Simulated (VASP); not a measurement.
Wanted: the native input for a VASP 6.6.1 run.

```
Task                   : single point
Functional             : PBE
Potentials or basis    : VASP PAW PBE potentials, release 64 (Bi_d, Na_pv)
Cutoff                 : 520 eV
k mesh                 : 3 × 3 × 2
Occupations            : methfessel-paxton, width 0.15 eV
Spin                   : no spin polarisation
Dipole correction      : no
Further INCAR settings : ALGO = Normal; EDIFF = 1e-06; NBANDS = 42
```

The structure of Na5Bi2 (a cell with a defect) lies in POSCAR:

```
Na5Bi2
1.0
    5.4598920000      0.0000000000      0.0000000000
   -2.7299460000      4.7284090000      0.0000000000
    0.0000000000      0.0000000000      9.6760760000
Bi Na
2 5
Direct
    0.3320536237      0.6645702603      0.2494765440
    0.6653539877      0.3315563438      0.7494825382
   -0.0012788989     -0.0020947849      0.2493350610
   -0.0013132721     -0.0017616919      0.7494521540
    0.6653843494      0.3313287831      0.0736470032
    0.3320241905      0.6648513274      0.7494927696
    0.6653795843      0.3312822558      0.4252975070
```

These files were run (other wordings do the same):

INCAR

```
SYSTEM = Na5Bi2
  PREC = Accurate
  ENCUT = 520
  EDIFF = 1E-6
  ISMEAR = 1
  SIGMA = 0.15
  LREAL = .FALSE.
  LASPH = .TRUE.
  NELM = 100
  ALGO = Normal
  ISIF = 2
  LWAVE = .FALSE.
  LCHARG = .FALSE.
  GGA = PE
  NBANDS = 42
```

KPOINTS

```
Automatic mesh
0
G
  3 3 2
  0 0 0
```

Potentials or basis: VASP PAW PBE potentials, release 64 (Bi_d, Na_pv).

Command:

```sh
$ cat potpaw_PBE.64/Bi_d/POTCAR potpaw_PBE.64/Na_pv/POTCAR > POTCAR
$ mpirun -np 1 vasp_std > vasp.out
```

Results of the run:

```
Pressure               : 0.3 GPa
Largest force          : 0.044 eV/Å
Band gap on the k mesh : none (metal or under the smearing width)
```

Caveat: the k mesh is coarse (spacing up to 0.44 Å⁻¹), so the values aren't converged; spin-orbit coupling is left out, which moves the levels of the heavy elements.

It took 44 s on 1 thread of Intel(R) Xeon(R) 6975P-C (Granite Rapids), with other jobs on the host, peak memory 0.37 GiB.
